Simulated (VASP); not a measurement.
# Bismuth: structure and properties in VASP, part 2 of 2

Aim: relax Bismuth, then compute properties on the relaxed cell. The start is a cell from a database of measured crystal structures.

VASP 6.6.1, plane waves and PAW; the level of theory is named at each step.

Still holding for the runs below: The k-mesh is coarse for a metal.

So far. Step 4 (Bands along the symmetry lines (PBE + D3(BJ))): There is no gap at this level. Step 5 (Total and projected DOS (PBE + D3(BJ))): The finer mesh and the other smearing move the Fermi level by +0.02 eV from the 6×6×6 run, a small shift, which tests the Fermi level alone. Of the states within 0.3 eV of the Fermi level, the largest shares in the PAW spheres are Bi p 44 % and Bi s 7 %. The relaxed cell has a = 4.524, c = 11.771 Å (conventional setting).

The database entry behind the starting cell lists a temperature near 78 K, so it need not match the best structure at ambient conditions.

### Step 6. Bands along the symmetry lines (PBE + D3(BJ) + SOC) (continued)

The electronic bands at the labelled points (eV, zero at the Fermi level; # counts the bands kept):

| point | #5 | #6 | #7 | #8 | #9 | #10 | #11 | #12 |
| --- | --- | --- | --- | --- | --- | --- | --- | --- |
| Γ | -0.72 | -0.72 | -0.48 | -0.48 | 1.27 | 1.27 | 3.47 | 3.47 |
| 0.53 of the way | -0.94 | -0.94 | -0.46 | -0.46 | 0.44 | 0.44 | 1.79 | 1.79 |
| L | -1.71 | -1.71 | -0.08 | -0.08 | 0.01 | 0.01 | 0.75 | 0.75 |
| 0.53 of the way | -2.85 | -2.85 | -0.91 | -0.91 | 0.54 | 0.54 | 3.32 | 3.32 |
| B1 | -4.13 | -4.13 | -0.41 | -0.41 | 0.70 | 0.70 | 4.88 | 4.88 |
| jump to B | -4.13 | -4.13 | -0.41 | -0.41 | 0.70 | 0.70 | 4.88 | 4.88 |
| 0.53 of the way | -2.69 | -2.69 | -0.16 | -0.16 | 0.44 | 0.44 | 3.32 | 3.32 |
| Z | -1.21 | -1.21 | 0.14 | 0.14 | 0.36 | 0.36 | 1.00 | 1.00 |
| 0.47 of the way | -0.68 | -0.68 | -0.27 | -0.27 | 0.51 | 0.51 | 2.02 | 2.02 |
| Γ | -0.72 | -0.72 | -0.48 | -0.48 | 1.27 | 1.27 | 3.47 | 3.47 |
| 0.47 of the way | -0.92 | -0.92 | -0.66 | -0.66 | 0.68 | 0.68 | 1.12 | 1.12 |
| X | -3.12 | -3.12 | -2.01 | -2.01 | 2.35 | 2.35 | 3.76 | 3.76 |
| jump to Q | -3.12 | -3.12 | -2.01 | -2.01 | 2.35 | 2.35 | 3.76 | 3.76 |
| 0.47 of the way | -3.52 | -3.52 | -2.32 | -2.32 | 2.78 | 2.78 | 3.80 | 3.80 |
| F | -3.69 | -3.69 | -2.43 | -2.43 | 2.41 | 2.41 | 4.21 | 4.21 |
| 0.53 of the way | -3.50 | -3.50 | -2.28 | -2.28 | 2.59 | 2.59 | 3.91 | 3.91 |
| P1 | -3.09 | -3.09 | -1.92 | -1.92 | 2.44 | 2.44 | 3.77 | 3.77 |
| 0.47 of the way | -2.23 | -2.23 | -1.09 | -1.09 | 1.44 | 1.44 | 2.65 | 2.65 |
| Z | -1.21 | -1.21 | 0.14 | 0.14 | 0.36 | 0.36 | 1.00 | 1.00 |
| jump to L | -1.71 | -1.71 | -0.08 | -0.08 | 0.01 | 0.01 | 0.75 | 0.75 |
| 0.53 of the way | -2.42 | -2.42 | -1.22 | -1.22 | 1.27 | 1.27 | 2.46 | 2.46 |
| P | -3.09 | -3.09 | -1.92 | -1.92 | 2.44 | 2.44 | 3.77 | 3.77 |

Force by atom:

| atom | x (eV/Å) | y (eV/Å) | z (eV/Å) | size |
| --- | --- | --- | --- | --- |
| Bi1 | 0.0000 | 0.0000 | 0.0850 | 0.0850 |
| Bi2 | 0.0000 | 0.0000 | -0.0850 | 0.0850 |

At these settings, which differ from those of the relaxation, the cell is under a pressure of 0.8 GPa. Part of this is the spin-orbit coupling, so a relaxation with it would give a larger cell.

### Step 7. Independent-particle dielectric function (PBE + D3(BJ))

This step: PBE with D3(BJ); plane waves and PAW (Bi_d) (VASP 6.6.1).

LOPTICS sums transitions from filled to empty bands. The mesh is finer than in the run before.

File INCAR:

```
SYSTEM = Bi
PREC = Accurate
ENCUT = 400
EDIFF = 1E-06
NELM = 100
ISMEAR = 1
SIGMA = 0.2
LREAL = .FALSE.
ALGO = Normal
GGA = PE
IVDW = 12
NBANDS = 31
LORBIT = 11
LWAVE = .FALSE.
LCHARG = .FALSE.
KPAR = 2
LOPTICS = .TRUE.
NEDOS = 1500
CSHIFT = 0.1
```

File POSCAR:

```
Bi
1.0
    2.2618404156      1.3058741728      3.9235669357
   -2.2618404156      1.3058741728      3.9235669357
    0.0000000000     -2.6117483457      3.9235669357
Bi
2
Direct
    0.2354673331      0.2354673331      0.2354673331
    0.7645326669      0.7645326669      0.7645326669
```

File KPOINTS:

```
Automatic mesh
0
Gamma
9 9 9
0 0 0
```

Potentials, in the order of the species: Bi_d (PBE family, release 64).

Run with:

```
> mpirun -np 2 vasp_std
```

The job ended after 36 s (2 MPI ranks of Intel Xeon Platinum 8259CL at 2.50GHz (Skylake/Cascade Lake), shared host; peak memory 0.69 GiB; 69 s of CPU time).

On this mesh force components of up to 0.11 eV/Å appear, so the relaxed positions are not converged with the sampling. These are independent-particle spectra without excitons or local fields, and fine structure depends on the mesh and on CSHIFT. The intraband (Drude) part is not in this spectrum.

This step gave:

| Quantity | Value |
| --- | --- |
| SCF cycles | 11 |
| bands | 31 |
| irreducible k-points | 85 |
| free energy (TOTEN) | -8.674 eV |
| energy at zero smearing | -8.674 eV |
| Fermi energy | 6.429 eV |
| pressure | 0.01433 GPa |

The imaginary dielectric function has structure finer than the step of the table below, so its rows give means over 1 eV, whole bins alone (the curve runs from 0 to 25.0 eV). Peaks (eV: height): xx 0.7: 115; zz 1.2: 79.9.

The imaginary dielectric function by photon energy; means over each step:

| photon energy (eV) | xx | zz |
| --- | --- | --- |
| 1 | 85.4 | 65.7 |
| 2 | 24.1 | 40.8 |
| 3 | 5.12 | 7.20 |
| 4 | 2.70 | 2.97 |
| 5 | 4.08 | 3.51 |
| 6 | 3.94 | 3.91 |
| 7 | 3.58 | 3.98 |
| 8 | 1.73 | 2.09 |
| 9 | 1.18 | 1.21 |
| 10 | 0.966 | 1.08 |
| 11 | 0.795 | 0.848 |
| 12 | 0.658 | 0.704 |
| 13 | 0.610 | 0.633 |
| 14 | 0.458 | 0.537 |
| 15 | 0.405 | 0.411 |
| 16 | 0.388 | 0.350 |
| 17 | 0.230 | 0.244 |
| 18 | 0.130 | 0.125 |
| 19 | 0.0820 | 0.0787 |
| 20 | 0.0535 | 0.0489 |
| 21 | 0.0376 | 0.0313 |
| 22 | 0.0324 | 0.0287 |
| 23 | 0.167 | 0.193 |
| 24 | 0.299 | 0.306 |

The real dielectric function by photon energy:

| photon energy (eV) | xx | zz |
| --- | --- | --- |
| 0 | 81.4 | 69.6 |
| 1 | 20.7 | 51.7 |
| 2 | -27.3 | -33.1 |
| 3 | -8.01 | -12.1 |
| 4 | -3.21 | -4.87 |
| 5 | 1.05 | -0.208 |
| 6 | -1.29 | -1.53 |
| 7 | -1.92 | -2.25 |
| 8 | -1.81 | -2.27 |
| 9 | -1.30 | -1.60 |
| 10 | -0.800 | -0.904 |
| 11 | -0.394 | -0.553 |
| 12 | -0.348 | -0.521 |
| 13 | -0.111 | -0.166 |
| 14 | 0.115 | -0.0138 |
| 15 | 0.0735 | -0.0560 |
| 16 | 0.0847 | 0.0403 |
| 17 | 0.194 | 0.120 |
| 18 | 0.334 | 0.262 |
| 19 | 0.455 | 0.386 |
| 20 | 0.558 | 0.513 |
| 21 | 0.656 | 0.611 |
| 22 | 0.774 | 0.747 |
| 23 | 1.02 | 1.01 |
| 24 | 0.754 | 0.713 |

Force by atom:

| atom | x (eV/Å) | y (eV/Å) | z (eV/Å) | size |
| --- | --- | --- | --- | --- |
| Bi1 | 0.000 | 0.000 | 0.109 | 0.109 |
| Bi2 | 0.000 | 0.000 | -0.109 | 0.109 |

### Step 8. Electric field gradients (PBE + D3(BJ))

Field gradients probe how far the charge around each nucleus departs from cubic symmetry; LASPH keeps the non-spherical terms inside the spheres.

File INCAR:

```
SYSTEM = Bi
PREC = Accurate
ENCUT = 400
EDIFF = 1E-07
NELM = 100
ISMEAR = 1
SIGMA = 0.2
LREAL = .FALSE.
ALGO = Normal
GGA = PE
IVDW = 12
NBANDS = 21
LORBIT = 11
LWAVE = .FALSE.
LCHARG = .FALSE.
KPAR = 2
LEFG = .TRUE.
LASPH = .TRUE.
```

POSCAR is that of step 7.

File KPOINTS:

```
Automatic mesh
0
Gamma
6 6 6
0 0 0
```

Run with:

```
> mpirun -np 2 vasp_std
```

The job ended after 11 s (2 MPI ranks; peak memory 0.35 GiB).

This step gave:

| Quantity | Value |
| --- | --- |
| SCF cycles | 12 |
| bands | 21 |
| irreducible k-points | 32 |
| free energy (TOTEN) | -8.687 eV |
| energy at zero smearing | -8.687 eV |
| Fermi energy | 6.413 eV |
| pressure | 0.002474 GPa |

Electric field gradients, by row:

| atom | Vxx (V/Å²) | Vyy (V/Å²) | Vzz (V/Å²) | asymmetry |
| --- | --- | --- | --- | --- |
| Bi1 | 11.62 | 11.62 | -23.25 | 0 |
| Bi2 | 11.62 | 11.62 | -23.25 | 0 |

The largest gradient, -23.25 V/Å², sits on Bi1 and like sites; times the quadrupole moment of a nucleus that has one, it gives the coupling that NMR and NQR see.

### Step 9. Outcome

- relaxed volume: 34.77 Å³/atom
- relaxed conventional cell a, b, c: 4.524, 4.524, 11.771 Å; angles 90.0, 90.0, 120.0°
- space group after relaxing, within 0.02 Å: R-3m (No. 166)
- band gap: none, a metal
- DOS at the Fermi level: 2.4e-4 states/eV/cell
- band gap (PBE + D3(BJ) + SOC): none; bands overlap by 0.13 eV
- largest field gradient Vzz: -23.25 V/Å² on Bi1

In words: With PBE + D3(BJ), Bismuth relaxes to 34.77 Å³/atom in space group R-3m (held by the symmetry of the run) and comes out as a metal. Against the listed cell the volume lies -0.9 % (a -0.2 %, c -0.4 %). Bands along the symmetry lines (PBE + D3(BJ)): Of the bands kept, 2 cross the Fermi level on this path. Bands along the symmetry lines (PBE + D3(BJ) + SOC): Of the bands kept, 2 cross the Fermi level on this path (spinor bands, one electron each). LASPH was switched on together with spin-orbit coupling, so shifts put down to the coupling hold both changes. The k-sampling is coarse for a metal, so the Fermi level, pressures and the shape of the cell carry errors. No search among competing phases was made. All values are for a static lattice at zero temperature.

[Lines on the potential files, build, host, timing and source positions are cut from VASP's logs without a mark.]

[Logs are printed without paths, hosts, clocks, repeated set-up lines and the standing remarks that a program may print on its own settings, such as how far it seeks lower states.]

[Hosts, paths, dates, database ids (printed as entryN), source tags and the programs' standing remarks are cut or masked in the printed files.]

[A measured line is paired with the nearest computed mode of its activity, which favours agreement.]

[In band tables of VASP the shares of atoms and orbitals are scaled to a sum of 1 inside the atoms' spheres.]
